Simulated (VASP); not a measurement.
# A VASP study of EuO (PBEsol + U): structure first, properties next

What structure and properties does PBEsol + U give EuO, and how near are they to the measured ones? The steps: magnetic order: ferromagnetic, magnetic order: antiferromagnetic, q = (0, 0, 1/2), magnetic order: antiferromagnetic, q = (1/2, 1/2, 0), the orders side by side, relaxing cell and atoms (PBEsol + U), second relaxation, single point with fields (PBEsol + U), band structure (PBEsol + U), total and projected DOS (PBEsol + U), vibrations at Γ (PBEsol + U), volume scan with PBEsol + U, fit for PBEsol + U and band structure (PBEsol + U), changed input. The start is a cell from a database of measured crystal structures.

Program: VASP 6.6.1. Level of theory: PBEsol, DFT+U (Eu f 6 eV), spin-polarised from a ferromagnetic start (one magnetic atom a cell); plane waves and PAW (Eu, O), in the first sound run; inputs show where later runs differ. Results are calculated unless marked as measured.

**What experiment says.**

For EuO, rock salt (literature value, 300 K), “Epitaxy, stoichiometry, and magnetic properties of Gd-doped EuO films on YSZ (001)” (2009, arxiv:0903.1632) quotes earlier work: lattice constant a (cubic lattice constant) 5.144 Å [Literature value at room temperature, quoted for substrate matching].

## (1) Set-up

The structure is cubic, space group Fm-3m (No. 225). Conventional cell: a = 5.144 Å, b = 5.144 Å, c = 5.144 Å, α = 90.00°, β = 90.00°, γ = 90.00°. Eu has 6 O at 2.57 Å nearest. O has 6 Eu at 2.57 Å nearest. Farther neighbours and most contacts between anions are not listed.

## (2) Magnetic order: ferromagnetic

The properties of a magnet depend on its order, so a few collinear patterns are compared first on the cell as listed, beginning with all moments parallel. PBEsol restores the gradient expansion of exchange and is tuned for the cells of solids. A Hubbard U penalises fractional filling of the localised shell, which semilocal functionals favour.

INCAR reads:

```
SYSTEM = EuO
PREC = Accurate
ENCUT = 520
EDIFF = 1E-06
NELM = 150
ISMEAR = 0
SIGMA = 0.05
LREAL = .FALSE.
ALGO = Normal
GGA = PS
NBANDS = 23
ISPIN = 2
MAGMOM = 7 0
LDAU = .TRUE.
LDAUTYPE = 2
LDAUL = 3 -1
LDAUU = 6 0
LDAUJ = 0 0
LDAUPRINT = 1
LASPH = .TRUE.
LMAXMIX = 6
AMIX = 0.2
BMIX = 1E-04
AMIX_MAG = 0.8
BMIX_MAG = 1E-04
LORBIT = 11
LWAVE = .FALSE.
LCHARG = .FALSE.
KPAR = 4
ISIF = 2
```

POSCAR reads:

```
EuO
1.0
    0.0000000000      2.5719500000      2.5719500000
    2.5719500000      0.0000000000      2.5719500000
    2.5719500000      2.5719500000      0.0000000000
Eu O
1 1
Direct
    0.0000000000      0.0000000000      0.0000000000
    0.5000000000      0.5000000000      0.5000000000
```

KPOINTS reads:

```
Automatic mesh
0
Gamma
8 8 8
0 0 0
```

The projector-augmented-wave data sets are Eu and O (PBE family, release 64).

Command:

```bash
mpirun -np 4 vasp_std
```

Output:

```text
[banner, memory and clock lines left out]
running    4 mpi-ranks, on    1 nodes
 distrk:  each k-point on    1 cores,    4 groups
 distr:  one band on    1 cores,    1 groups

 POSCAR found type information on POSCAR EuO
 POSCAR found :  2 types and       2 ions
|                                                                             |
|               ----> ADVICE to this user running VASP <----                  |
|                                                                             |
|     You enforced a specific xc type in the INCAR file but a different       |
|     [... a line on the potential file left out ...]
|     I HOPE YOU KNOW WHAT YOU ARE DOING!                                     |
|                                                                             |

 LDA part: xc-table for (Slater+PW92), standard interpolation
 POSCAR, INCAR and KPOINTS ok, starting setup
 FFT: planning ... GRIDC
 FFT: planning ... GRID_SOFT
 FFT: planning ... GRID
 WAVECAR not read
 entering main loop
       N       E                     dE             d eps       ncg     rms          rms(c)
DAV:   1     0.152182961129E+03    0.15218E+03   -0.89327E+03  3787   0.478E+03
DAV:   2     0.144616177403E+01   -0.15074E+03   -0.13094E+03  3755   0.441E+02
DAV:   3    -0.145385669741E+02   -0.15985E+02   -0.15663E+02  3827   0.107E+02
DAV:   4    -0.169079707547E+02   -0.23694E+01   -0.23453E+01  4968   0.233E+01
DAV:   5    -0.169611036975E+02   -0.53133E-01   -0.53105E-01  4032   0.540E+00    0.305E+01
DAV:   6    -0.218867574692E+02   -0.49257E+01   -0.36970E+00  4127   0.298E+01    0.195E+01
DAV:   7    -0.218484647660E+02    0.38293E-01   -0.97982E-01  4225   0.136E+01    0.152E+01
DAV:   8    -0.217539268354E+02    0.94538E-01   -0.36556E-01  3647   0.145E+01    0.120E+01
DAV:   9    -0.217507614063E+02    0.31654E-02   -0.70842E-02  5017   0.326E+00    0.860E+00
DAV:  10    -0.217477392314E+02    0.30222E-02   -0.18945E-02  4341   0.207E+00    0.394E+00
DAV:  11    -0.217502258635E+02   -0.24866E-02   -0.71358E-03  3938   0.178E+00    0.252E+00
DAV:  12    -0.217492359143E+02    0.98995E-03   -0.94698E-03  3894   0.207E+00    0.202E-01
DAV:  13    -0.217492512105E+02   -0.15296E-04   -0.55488E-04  4817   0.188E-01    0.315E-01
DAV:  14    -0.217492371167E+02    0.14094E-04   -0.52166E-05  4416   0.132E-01    0.170E-01
DAV:  15    -0.217492259311E+02    0.11186E-04   -0.11296E-05  4199   0.439E-02    0.137E-01
DAV:  16    -0.217492226382E+02    0.32929E-05   -0.68381E-06  4037   0.349E-02    0.314E-02
DAV:  17    -0.217492230294E+02   -0.39121E-06   -0.55780E-07  2184   0.107E-02
   1 F= -.21749223E+02 E0= -.21749144E+02  d E =-.157811E-03  mag=     7.0000
```

Wall time 30 s (4 MPI ranks of Intel Xeon Platinum 8259CL at 2.50GHz (Skylake/Cascade Lake), shared host); peak memory 0.8 GiB.

The logs omit lines about the potential files and the build; timing stands in the text.

OUTCAR, selected parts (step 2):

```text
ion  position               nearest neighbor table
   1  0.000  0.000  0.000-   2 2.57   2 2.57   2 2.57   2 2.57   2 2.57   2 2.57
   2  0.500  0.500  0.500-   1 2.57   1 2.57   1 2.57   1 2.57   1 2.57   1 2.57

  LATTYP: Found a face centered cubic cell.
 ALAT       =     5.1439000000

 Subroutine GETGRP returns: Found 48 space group operations
 (whereof 48 operations were pure point group operations)

The static configuration has the point symmetry O_h .

 Found     29 irreducible k-points:

   k-points           NKPTS =     29   k-points in BZ     NKDIM =     29   number of bands    NBANDS=     23

   dimension x,y,z NGX =    28 NGY =   28 NGZ =   28
   dimension x,y,z NGXF=    56 NGYF=   56 NGZF=   56

   ENCUT  =  520.0 eV  38.22 Ry    6.18 a.u.   6.76  6.76  6.76*2*pi/ulx,y,z

   NELECT =      23.0000    total number of electrons

 k-points in reciprocal lattice and weights: Automatic mesh
   0.00000000  0.00000000  0.00000000       0.002
   0.12500000  0.00000000  0.00000000       0.016
   0.25000000  0.00000000  0.00000000       0.016
   0.37500000  0.00000000  0.00000000       0.016
   0.50000000  0.00000000  0.00000000       0.008
   0.12500000  0.12500000  0.00000000       0.012
   0.25000000  0.12500000  0.00000000       0.047
   0.37500000  0.12500000  0.00000000       0.047
   0.50000000  0.12500000  0.00000000       0.047
[...]
-0.37500000  0.50000000  0.12500000       0.023
  -0.25000000  0.50000000  0.25000000       0.012

atom =   1  type =  1  l = 3

 onsite density matrix

spin component  1

  0.9718 -0.0000 -0.0019  0.0000 -0.0000  0.0000 -0.0000
 -0.0000  0.9606 -0.0000 -0.0000  0.0000  0.0000  0.0000
 -0.0019 -0.0000  0.9728 -0.0000 -0.0000  0.0000 -0.0000
  0.0000 -0.0000 -0.0000  0.9703 -0.0000 -0.0000  0.0000
 -0.0000  0.0000 -0.0000 -0.0000  0.9728 -0.0000  0.0019
  0.0000  0.0000  0.0000 -0.0000 -0.0000  0.9742 -0.0000
 -0.0000  0.0000 -0.0000  0.0000  0.0019 -0.0000  0.9718

spin component  2

  0.0033  0.0000  0.0016  0.0000  0.0000 -0.0000  0.0000
  0.0000  0.0001  0.0000  0.0000  0.0000 -0.0000 -0.0000
  0.0016  0.0000  0.0025 -0.0000 -0.0000  0.0000  0.0000
  0.0000  0.0000 -0.0000  0.0046  0.0000  0.0000  0.0000
  0.0000  0.0000 -0.0000  0.0000  0.0025  0.0000 -0.0016
 -0.0000 -0.0000  0.0000  0.0000  0.0000  0.0013 -0.0000
  0.0000 -0.0000  0.0000  0.0000 -0.0016 -0.0000  0.0033

 occupancies and eigenvectors

  o =  0.0001  v =  0.0000  0.0000  0.0000  0.0000  0.0000  0.0000  0.0000  0.0000 -1.0000 -0.0000  0.0000  0.0000 -0.0000 -0.0000      0.0000  0.0000  0.0000  0.0000  0.0000  0.0000  0.0000  0.0000  0.0000  0.0000  0.0000  0.0000  0.0000  0.0000
  o =  0.0013  v =  0.0000  0.0000  0.0000  0.0000  0.0000  0.0000  0.0000 -0.0017  0.0000  0.0023  0.0000  0.0004 -1.0000  0.0003      0.0000  0.0000  0.0000  0.0000  0.0000  0.0000  0.0000  0.0000  0.0000  0.0000  0.0000  0.0000  0.0000  0.0000
  o =  0.0013  v =  0.0000  0.0000  0.0000  0.0000  0.0000  0.0000  0.0000  0.6124  0.0000 -0.7906 -0.0000 -0.0016 -0.0028 -0.0013      0.0000  0.0000  0.0000  0.0000  0.0000  0.0000  0.0000  0.0000  0.0000  0.0000  0.0000  0.0000  0.0000  0.0000
  o =  0.0013  v =  0.0000  0.0000  0.0000  0.0000  0.0000  0.0000  0.0000  0.0013 -0.0000 -0.0016 -0.0000  0.7906  0.0005  0.6124      0.0000  0.0000  0.0000  0.0000  0.0000  0.0000  0.0000  0.0000  0.0000  0.0000  0.0000  0.0000  0.0000  0.0000
  o =  0.0046  v =  0.0000  0.0000  0.0000  0.0000  0.0000  0.0000  0.0000 -0.7906 -0.0000 -0.6124  0.0004 -0.0005 -0.0000  0.0007      0.0000  0.0000  0.0000  0.0000  0.0000  0.0000  0.0000  0.0000  0.0000  0.0000  0.0000  0.0000  0.0000  0.0000
  o =  0.0046  v =  0.0000  0.0000  0.0000  0.0000  0.0000  0.0000  0.0000 -0.0007  0.0000 -0.0005  0.0028  0.6124  0.0000 -0.7906      0.0000  0.0000  0.0000  0.0000  0.0000  0.0000  0.0000  0.0000  0.0000  0.0000  0.0000  0.0000  0.0000  0.0000
  o =  0.0046  v =  0.0000  0.0000  0.0000  0.0000  0.0000  0.0000  0.0000 -0.0004 -0.0000 -0.0003 -1.0000  0.0017 -0.0000 -0.0022      0.0000  0.0000  0.0000  0.0000  0.0000  0.0000  0.0000  0.0000  0.0000  0.0000  0.0000  0.0000  0.0000  0.0000
  o =  0.9606  v = -0.0000  1.0000 -0.0000 -0.0000 -0.0000 -0.0000  0.0000  0.0000  0.0000  0.0000  0.0000  0.0000  0.0000  0.0000      0.0000  0.0000  0.0000  0.0000  0.0000  0.0000  0.0000  0.0000  0.0000  0.0000  0.0000  0.0000  0.0000  0.0000
  o =  0.9703  v =  0.0008 -0.0000  0.0006 -0.2339 -0.5954 -0.0000  0.7686  0.0000  0.0000  0.0000  0.0000  0.0000  0.0000  0.0000      0.0000  0.0000  0.0000  0.0000  0.0000  0.0000  0.0000  0.0000  0.0000  0.0000  0.0000  0.0000  0.0000  0.0000
  o =  0.9703  v =  0.0028 -0.0000  0.0022 -0.9723  0.1432  0.0000 -0.1849  0.0000  0.0000  0.0000  0.0000  0.0000  0.0000  0.0000      0.0000  0.0000  0.0000  0.0000  0.0000  0.0000  0.0000  0.0000  0.0000  0.0000  0.0000  0.0000  0.0000  0.0000
  o =  0.9703  v =  0.7906  0.0000  0.6124  0.0037  0.0001 -0.0000 -0.0001  0.0000  0.0000  0.0000  0.0000  0.0000  0.0000  0.0000      0.0000  0.0000  0.0000  0.0000  0.0000  0.0000  0.0000  0.0000  0.0000  0.0000  0.0000  0.0000  0.0000  0.0000
  o =  0.9742  v =  0.0003 -0.0000 -0.0003 -0.0000 -0.7872 -0.0918 -0.6098  0.0000  0.0000  0.0000  0.0000  0.0000  0.0000  0.0000      0.0000  0.0000  0.0000  0.0000  0.0000  0.0000  0.0000  0.0000  0.0000  0.0000  0.0000  0.0000  0.0000  0.0000
  o =  0.9742  v = -0.0002  0.0000  0.0003 -0.0000 -0.0726  0.9958 -0.0562  0.0000  0.0000  0.0000  0.0000  0.0000  0.0000  0.0000      0.0000  0.0000  0.0000  0.0000  0.0000  0.0000  0.0000  0.0000  0.0000  0.0000  0.0000  0.0000  0.0000  0.0000
  o =  0.9742  v =  0.6124 -0.0000 -0.7906  0.0000  0.0003  0.0004  0.0002  0.0000  0.0000  0.0000  0.0000  0.0000  0.0000  0.0000      0.0000  0.0000  0.0000  0.0000  0.0000  0.0000  0.0000  0.0000  0.0000  0.0000  0.0000  0.0000  0.0000  0.0000

 average (electrostatic) potential at core
       1 -36.6978       2 -71.4215

 E-fermi :   3.4771

 spin component 1
 k-point     1 :       0.0000    0.0000    0.0000
  band No.  band energies     occupation
    ...
      8       0.4666      1.00000
      9       2.6726      1.00000
     10       2.9978      1.00000
     11       2.9978      1.00000
     12       2.9978      1.00000
     13       3.5041      0.22251
     14       3.5041      0.22251
     15       3.5041      0.22251
     16       4.2338      0.00000
     17       6.3382      0.00000
    ...

 k-point     2 :       0.1250    0.0000    0.0000
  band No.  band energies     occupation
    ...
     11       2.9521      1.00000
     12       2.9991      1.00000
     13       3.3040      1.00000
     14       3.3722      0.99850
     15       3.3722      0.99850
     16       5.0453      0.00000
     17       6.3197      0.00000
     18       6.6899      0.00000
     19       6.6899      0.00000
     20       9.0737      0.00000
    ...

 k-point     3 :       0.2500    0.0000    0.0000
  band No.  band energies     occupation
    ...
     11       2.8616      1.00000
     12       3.0021      1.00000
     13       3.0997      1.00000
     14       3.1511      1.00000
     15       3.1511      1.00000
     16       6.4226      0.00000
     17       6.7011      0.00000
     18       7.5932      0.00000
     19       7.5932      0.00000
     20      10.2193      0.00000
    ...

 k-point     4 :       0.3750    0.0000    0.0000
  band No.  band energies     occupation
    ...
     11       2.7875      1.00000
     12       3.0051      1.00000
     13       3.0125      1.00000
     14       3.0125      1.00000
     15       3.0154      1.00000
     16       6.7446      0.00000
     17       8.4383      0.00000
     18       8.6370      0.00000
     19       8.6370      0.00000
     20      11.5901      0.00000
    ...

 k-point     5 :       0.5000    0.0000    0.0000
  band No.  band energies     occupation
    ...
     11       2.7626      1.00000
     12       2.9707      1.00000
     13       2.9707      1.00000
     14       3.0064      1.00000
     15       3.0074      1.00000
     16       6.9396      0.00000
     17       9.1303      0.00000
     18       9.1303      0.00000
     19       9.3164      0.00000
     20      12.4660      0.00000
    ...

 k-point     6 :       0.1250    0.1250    0.0000
  band No.  band energies     occupation
    ...
     11       2.9547      1.00000
     12       2.9622      1.00000
     13       3.2289      1.00000
     14       3.4201      0.94654
     15       3.4201      0.94654
     16       5.0686      0.00000
     17       5.7361      0.00000
     18       7.0831      0.00000
     19       7.0831      0.00000
     20       8.8361      0.00000
    ...

  Total       -0.7998958     -0.7998958     -0.7998958     -0.0000000     -0.0000000      0.0000000
  in kB      -37.6640012    -37.6640012    -37.6640012     -0.0000000     -0.0000000      0.0000000
  external PRESSURE =     -37.6640012 kB  Pullay stress =       0.0000000 kB

  energy-cutoff  :      520.00
  volume of cell :       34.03
      direct lattice vectors                 reciprocal lattice vectors
     0.000000000  2.571950000  2.571950000    -0.194405023  0.194405023  0.194405023
     2.571950000  0.000000000  2.571950000     0.194405023 -0.194405023  0.194405023
     2.571950000  2.571950000  0.000000000     0.194405023  0.194405023 -0.194405023

 POSITION                                       TOTAL-FORCE (eV/Angst)
 -----------------------------------------------------------------------------------
      0.00000      0.00000      0.00000        -0.000000      0.000000     -0.000000
      2.57195      2.57195      2.57195         0.000000     -0.000000      0.000000
 -----------------------------------------------------------------------------------
    total drift:                                0.000000      0.000000      0.000000

  FREE ENERGIE OF THE ION-ELECTRON SYSTEM (eV)
  ---------------------------------------------------
  free  energy   TOTEN  =       -21.7492230294 eV

  energy  without entropy=      -21.7490652185  energy(sigma->0) =      -21.74914412

 total charge
# of ion       s       p       d       f       tot
--------------------------------------------------
    1        2.029   5.767   0.310   6.803  14.909
    2        1.550   3.383   0.000   0.000   4.933
--------------------------------------------------
tot          3.579   9.150   0.310   6.803  19.841

 magnetization (x)
# of ion       s       p       d       f       tot
--------------------------------------------------
    1       -0.011  -0.100   0.075   6.769   6.733
    2       -0.005  -0.096   0.000   0.000  -0.101
--------------------------------------------------
tot         -0.016  -0.196   0.075   6.769   6.632

[... 6 further parts left out ...]
```

The k-mesh is coarse for a metal. The PAW data sets were made with PBE, which is usual practice but a small mismatch for other functionals. At this level the cell is under a tension of 3.8 GPa, so at these settings it is away from equilibrium.

This step gave:

```
SCF cycles                                        : 17
electrons                                         : 23
bands                                             : 23
irreducible k-points                              : 29
symmetry operations                               : 48
free energy (TOTEN)                               : -21.75 eV
energy at zero smearing                           : -21.75 eV
Fermi energy                                      : 3.477 eV
pressure                                          : -3.766 GPa
moment of the cell, from the last line of the log : 7 μB
metallic                                          : yes
```

Spin moment in the PAW sphere by atom:

```csv
atom,spin moment in the PAW sphere (μB)
Eu1,6.73
O2,-0.10
```

The run ends ferromagnetic with a largest moment of 6.73 μB, and the mesh shows no gap.

[end of part 1 of 12]

[Lines on the potential files, build, host, timing and source positions are cut from VASP's logs without a mark.]

[Logs are printed without paths, hosts, clocks, repeated set-up lines and the standing remarks that a program may print on its own settings, such as how far it seeks lower states.]

[Hosts, paths, dates, database ids (printed as entryN), source tags and the programs' standing remarks are cut or masked in the printed files.]

[A measured line is paired with the nearest computed mode of its activity, which favours agreement.]

[In band tables of VASP the shares of atoms and orbitals are scaled to a sum of 1 inside the atoms' spheres.]
